Strontium titanate is a paraelectric so close to ferroelectricity that a strain of about one per cent can tip it over. A calculation of its dielectric behaviour is therefore only as good as its cell. In the cubic form a single length, the lattice constant a, fixes every interatomic distance.

## What was measured

"Local and electronic structure of Sr1-xGdxTiO3 probed by X-ray absorption spectroscopy" (2020, arXiv:2010.00094) reports EXAFS at the Sr K edge. The undoped sample, made by a polymeric precursor route and treated at 700 °C, gave eight Ti neighbours at 3.39 ± 0.01 Å and six Sr neighbours at 3.92 ± 0.02 Å. Both come from a fit of model scattering paths with fixed coordination numbers. Room temperature is assumed here; the paper states it for its Ti and O spectra.

In the cubic cell the Sr–Sr distance is a itself, and Sr–Ti is half the body diagonal. The two measured values thus test one computed number twice, and Sr–Ti is the sharper test.

## The plan

Lattice constants need only a total energy and its stress, so semilocal density functionals suffice. LDA is expected to bind too tightly, PBE too weakly and RPBE more weakly still. PBEsol and AM05 were designed with solids in mind, r2SCAN adds the kinetic-energy density, and PBE+D3(BJ) adds pairwise dispersion to PBE. A PBE run with a 4×4×4 mesh, a 300 eV cutoff and a softer oxygen dataset shows what a rough setup does; all others use 8×8×8 and 600 eV.

The VASP relaxations were done in two stages, the second restarting from the cell found by the first so that the plane-wave basis fits the final volume. At 600 eV the two stages together took between one and about six CPU minutes on one core, so cost hardly matters in choosing a level for this cell.

This is the second stage for PBE. `ISIF = 3` frees the cell as well as the atoms.

Input file:

```
=== INCAR ===
ALGO     = Normal         # electronic algorithm
EDIFF    = 1E-7           # SCF threshold, eV
EDIFFG   = -0.005         # ionic threshold
ENCUT    = 600            # plane-wave cutoff, eV
GGA      = PE             # functional
IBRION   = 2              # ionic algorithm
ISIF     = 3              # what is computed and relaxed
ISMEAR   = 0              # smearing method
LASPH    = T              # aspherical terms in the spheres
LCHARG   = F              # write CHGCAR
LREAL    = F              # projectors in reciprocal space
LWAVE    = F              # write WAVECAR
NELM     = 80             # most SCF steps
NSW      = 90             # ionic steps
PREC     = Accurate       # precision mode
SIGMA    = 0.03           # smearing width, eV
=== KPOINTS ===
k-points
0
Gamma
  8 8 8
=== POSCAR ===
SrTiO3
1.0
    3.9402048293     -0.0000000000     -0.0000000000
   -0.0000000000      3.9402048293     -0.0000000000
    0.0000000000      0.0000000000      3.9402048293
  Sr              Ti              O
     1     1     3
Direct
     0.5000000000000000    0.5000000000000000    0.5000000000000000
     0.0000000000000000    0.0000000000000000    0.0000000000000000
     0.5000000000000000    0.0000000000000000    0.0000000000000000
     0.0000000000000000    0.5000000000000000    0.0000000000000000
     0.0000000000000000    0.0000000000000000    0.5000000000000000
=== PAW datasets ===
Sr_sv Ti_sv O (PBE set)
[the cell comes from an earlier relaxation]
```

Launched with:

```
mpirun -np 1 vasp_std > vasp.out
```

What it prints ([...] marks what is left out):

```
--- OSZICAR ---
N       E                     dE             d eps       ncg     rms          rms(c)
[...]
DAV:  17    -0.401103498353E+02    0.79767E-06   -0.28515E-06  2064   0.215E-02    0.152E-03
DAV:  18    -0.401103498339E+02    0.14952E-08   -0.26262E-07  1576   0.357E-03
   1 F= -.40110350E+02 E0= -.40110350E+02  d E =-.401103E+02
--- OUTCAR ---
 Subroutine INISYM returns: Found 48 space group operations
 Found     35 irreducible k-points:
[...]
  in kB       -0.5501278     -0.5501278     -0.5501278      0.0000000      0.0000000     -0.0000000
  external PRESSURE =      -0.5501278 kB  Pullay stress =       0.0000000 kB
[...]
 VOLUME and BASIS-vectors are now :
  energy-cutoff  :      600.00
  volume of cell :       61.17
      direct lattice vectors                 reciprocal lattice vectors
     3.940204829  0.000000000  0.000000000     0.253793913  0.000000000  0.000000000
     0.000000000  3.940204829  0.000000000     0.000000000  0.253793913  0.000000000
     0.000000000  0.000000000  3.940204829     0.000000000  0.000000000  0.253793913
[...]
 POSITION                                       TOTAL-FORCE (eV/Angst)
      1.97010      1.97010      1.97010         0.000000      0.000000      0.000000
      0.00000      0.00000      0.00000         0.000000      0.000000      0.000000
      1.97010      0.00000      0.00000         0.000000      0.000000      0.000000
      0.00000      1.97010      0.00000         0.000000      0.000000      0.000000
      0.00000      0.00000      1.97010         0.000000      0.000000      0.000000
[...]
  FREE ENERGIE OF THE ION-ELECTRON SYSTEM (eV)
  free  energy   TOTEN  =       -40.1103498339 eV
  energy  without entropy=      -40.1103498339  energy(sigma->0) =      -40.11034983
[...]
 reached required accuracy - stopping structural energy minimisation
[...]
```

Time: 56 s of wall time (55 s of CPU time) on 1 MPI rank of Intel Xeon Platinum 8175M at 2.50GHz (Skylake/Cascade Lake), shared host; peak memory 0.22 GiB.

The forces vanish by symmetry, so only a can relax. It is read from the direct lattice vectors, 3.940 Å. The remaining pressure of −0.55 kB would shorten it by less than 0.001 Å.

Adding dispersion takes one line, `IVDW = 12`.

The input, as changes against the previous one (- removed, + added):

```diff
+INCAR: IVDW = 12
-POSCAR: 3.94020 -0.00000 -0.00000
-POSCAR: -0.00000 3.94020 -0.00000
-POSCAR: 0.00000 0.00000 3.94020
+POSCAR: 3.91332 -0.00000 -0.00000
+POSCAR: -0.00000 3.91332 -0.00000
+POSCAR: 0.00000 0.00000 3.91332
```

Launched with:

```
mpirun -np 1 vasp_std > vasp.out
```

Output ([...] marks what is left out):

```
--- OSZICAR ---
N       E                     dE             d eps       ncg     rms          rms(c)
[...]
DAV:  17    -0.400942315212E+02    0.68207E-06   -0.26755E-06  2240   0.208E-02    0.124E-03
DAV:  18    -0.400942315583E+02   -0.37017E-07   -0.14993E-07  1256   0.309E-03
   1 F= -.41413061E+02 E0= -.41413061E+02  d E =-.414131E+02
--- OUTCAR ---
 Subroutine INISYM returns: Found 48 space group operations
 Found     35 irreducible k-points:
[...]
  in kB      -0.19633    -0.19633    -0.19633     0.00000     0.00000     0.00000
  external pressure =       -0.20 kB  Pullay stress =        0.00 kB
[...]
 VOLUME and BASIS-vectors are now :
  energy-cutoff  :      600.00
  volume of cell :       59.93
      direct lattice vectors                 reciprocal lattice vectors
     3.913322102  0.000000000  0.000000000     0.255537360  0.000000000  0.000000000
     0.000000000  3.913322102  0.000000000     0.000000000  0.255537360  0.000000000
     0.000000000  0.000000000  3.913322102     0.000000000  0.000000000  0.255537360
[...]
 POSITION                                       TOTAL-FORCE (eV/Angst)
      1.95666      1.95666      1.95666         0.000000      0.000000      0.000000
      0.00000      0.00000      0.00000         0.000000      0.000000      0.000000
      1.95666      0.00000      0.00000         0.000000      0.000000      0.000000
      0.00000      1.95666      0.00000         0.000000      0.000000      0.000000
      0.00000      0.00000      1.95666         0.000000      0.000000      0.000000
[...]
  FREE ENERGIE OF THE ION-ELECTRON SYSTEM (eV)
  free  energy   TOTEN  =       -41.4130609952 eV
  energy  without entropy=      -41.4130609952  energy(sigma->0) =      -41.41306100
[...]
 reached required accuracy - stopping structural energy minimisation
[...]
```

Time: 25 s of wall time (25 s of CPU time) on 1 MPI rank of Intel Xeon 6975P-C (Granite Rapids), shared host; peak memory 0.22 GiB.

The final `F=` lies about 1.3 eV below the last electronic energy above it; that gap is the dispersion term. Its pull shortens a by 0.027 Å.

## The comparison

The computed distances belong to a crystal with motionless nuclei.

| quantity | level | computed | measured | computed − measured |
| --- | --- | --- | --- | --- |
| Sr–Ti distance (Å) | PBE, coarse k mesh, 300 eV | 3.405 | 3.39 ± 0.01 | +0.015 (+0.5 %) |
|  | LDA | 3.343 |  | −0.047 (−1.4 %) |
|  | PBE | 3.412 |  | +0.022 (+0.7 %) |
|  | PBE+D3(BJ) | 3.389 |  | −0.001 (0.0 %) |
|  | PBEsol | 3.373 |  | −0.017 (−0.5 %) |
|  | r2SCAN | 3.388 |  | −0.002 (−0.1 %) |
|  | RPBE | 3.442 |  | +0.052 (+1.5 %) |
|  | AM05 | 3.377 |  | −0.013 (−0.4 %) |
| Sr–Sr distance (= a) (Å) | PBE, coarse k mesh, 300 eV | 3.932 | 3.92 ± 0.02 | +0.012 (+0.3 %) |
|  | LDA | 3.860 |  | −0.060 (−1.5 %) |
|  | PBE | 3.940 |  | +0.020 (+0.5 %) |
|  | PBE+D3(BJ) | 3.913 |  | −0.007 (−0.2 %) |
|  | PBEsol | 3.895 |  | −0.025 (−0.6 %) |
|  | r2SCAN | 3.912 |  | −0.008 (−0.2 %) |
|  | RPBE | 3.975 |  | +0.055 (+1.4 %) |
|  | AM05 | 3.900 |  | −0.020 (−0.5 %) |

Zero-point motion and heat, by a recalled rule of thumb, lengthen such a lattice by 0.1 to 0.5 %, here roughly 0.004 to 0.02 Å. A faultless static calculation should therefore come out slightly short. EXAFS also averages the instantaneous distance, which vibration across the bond lengthens, but the fitted Debye–Waller factors, which describe motion along the bond, suggest only some 0.002 to 0.003 Å if motion across it is similar.

PBEsol and AM05 fall short by amounts near the upper end of that range, PBEsol slightly beyond it for Sr–Sr. r2SCAN and PBE+D3(BJ) land almost on the measured values, where a static result should not quite be, yet the experimental error covers most or all of the difference. The two measured distances cannot rank these four levels. The success of D3 is also no proof that dispersion is what PBE lacks: pairwise coefficients derived largely from neutral systems are doubtful for Sr²⁺ and Ti⁴⁺.

LDA is too short by more than thermal expansion can mend. PBE and RPBE are too long, and allowing for expansion makes them worse. For PBE the Sr–Sr row alone would not settle the matter, since the excess only equals the error. A reference cell of 3.905 Å, the median of three database entries, most with no stated temperature, supports the Sr–Ti verdict: PBE, at 3.940 Å, lies clearly above it. The same reference leans towards PBEsol and AM05, which lie just below it as static results should, over r2SCAN and PBE+D3(BJ), which lie just above; but the entries scatter by about as much as these differences. The rough PBE run looks better than the converged one only because its coarse settings and softer oxygen dataset together happen to shorten the cell.

The sample offers PBE no clear way out. The paper notes that oxygen vacancies are common in oxides made by this route, but they would usually swell the lattice. It also takes Ti to sit slightly off centre, citing a shift of about 0.04 Å from earlier work. Such a shift makes some Sr–Ti distances longer and others shorter, and leaves their mean almost unchanged.

One measured distance does not fit. The paper concludes that the cubic model agrees with the surroundings of Sr, and the two tabled shells bear this out. Two farther shells, Sr–O at 4.76 ± 0.03 Å and Sr–Sr at 5.50 ± 0.03 Å, also fit a cubic cell, but a shorter one: PBEsol and AM05 fall within both errors, while r2SCAN and PBE+D3(BJ) overshoot both by slightly more than 0.03 Å, so these shells lean the same way as the reference cell. LDA falls short of them by only about 0.03 and 0.04 Å, which expansion could bring within the errors, so the verdict against it rests on the two tabled shells and the reference cell. The fitted nearest Sr–O distance, however, is 2.71 ± 0.01 Å, whereas r2SCAN, which matches both tabled distances, gives 2.766 Å. Every level shown lies above the measured value, LDA least so at 2.730 Å, and no cubic cell can satisfy this shell and the two tabled ones within their errors. Oxygen moves widely here, and an asymmetric spread of distances fitted as a symmetric one can come out short. In the most heavily doped sample the fitted distance is shorter still, 2.66 Å, and its Debye–Waller factor larger, as this would suggest. The authors, however, regard the shell distances as unchanged within the uncertainty and ascribe the larger factor to disorder brought in by doping. The cause remains a conjecture; a fit allowing for asymmetry would test it. Until then, the quoted 0.01 Å for Sr–Ti may also be optimistic.

## What carries over

For other cubic perovskites, the relaxation procedure and the check of one shell against another can be used unchanged. The sizes of the errors found here cannot be assumed. Nor do these runs describe the Gd-doped samples, where Gd–O is only 2.37 to 2.43 Å: if Gd stays centred, as the paper concludes (though its fits find fewer than twelve oxygen neighbours), oxygen has to move towards it, and a five-atom cubic cell without Gd cannot show this.
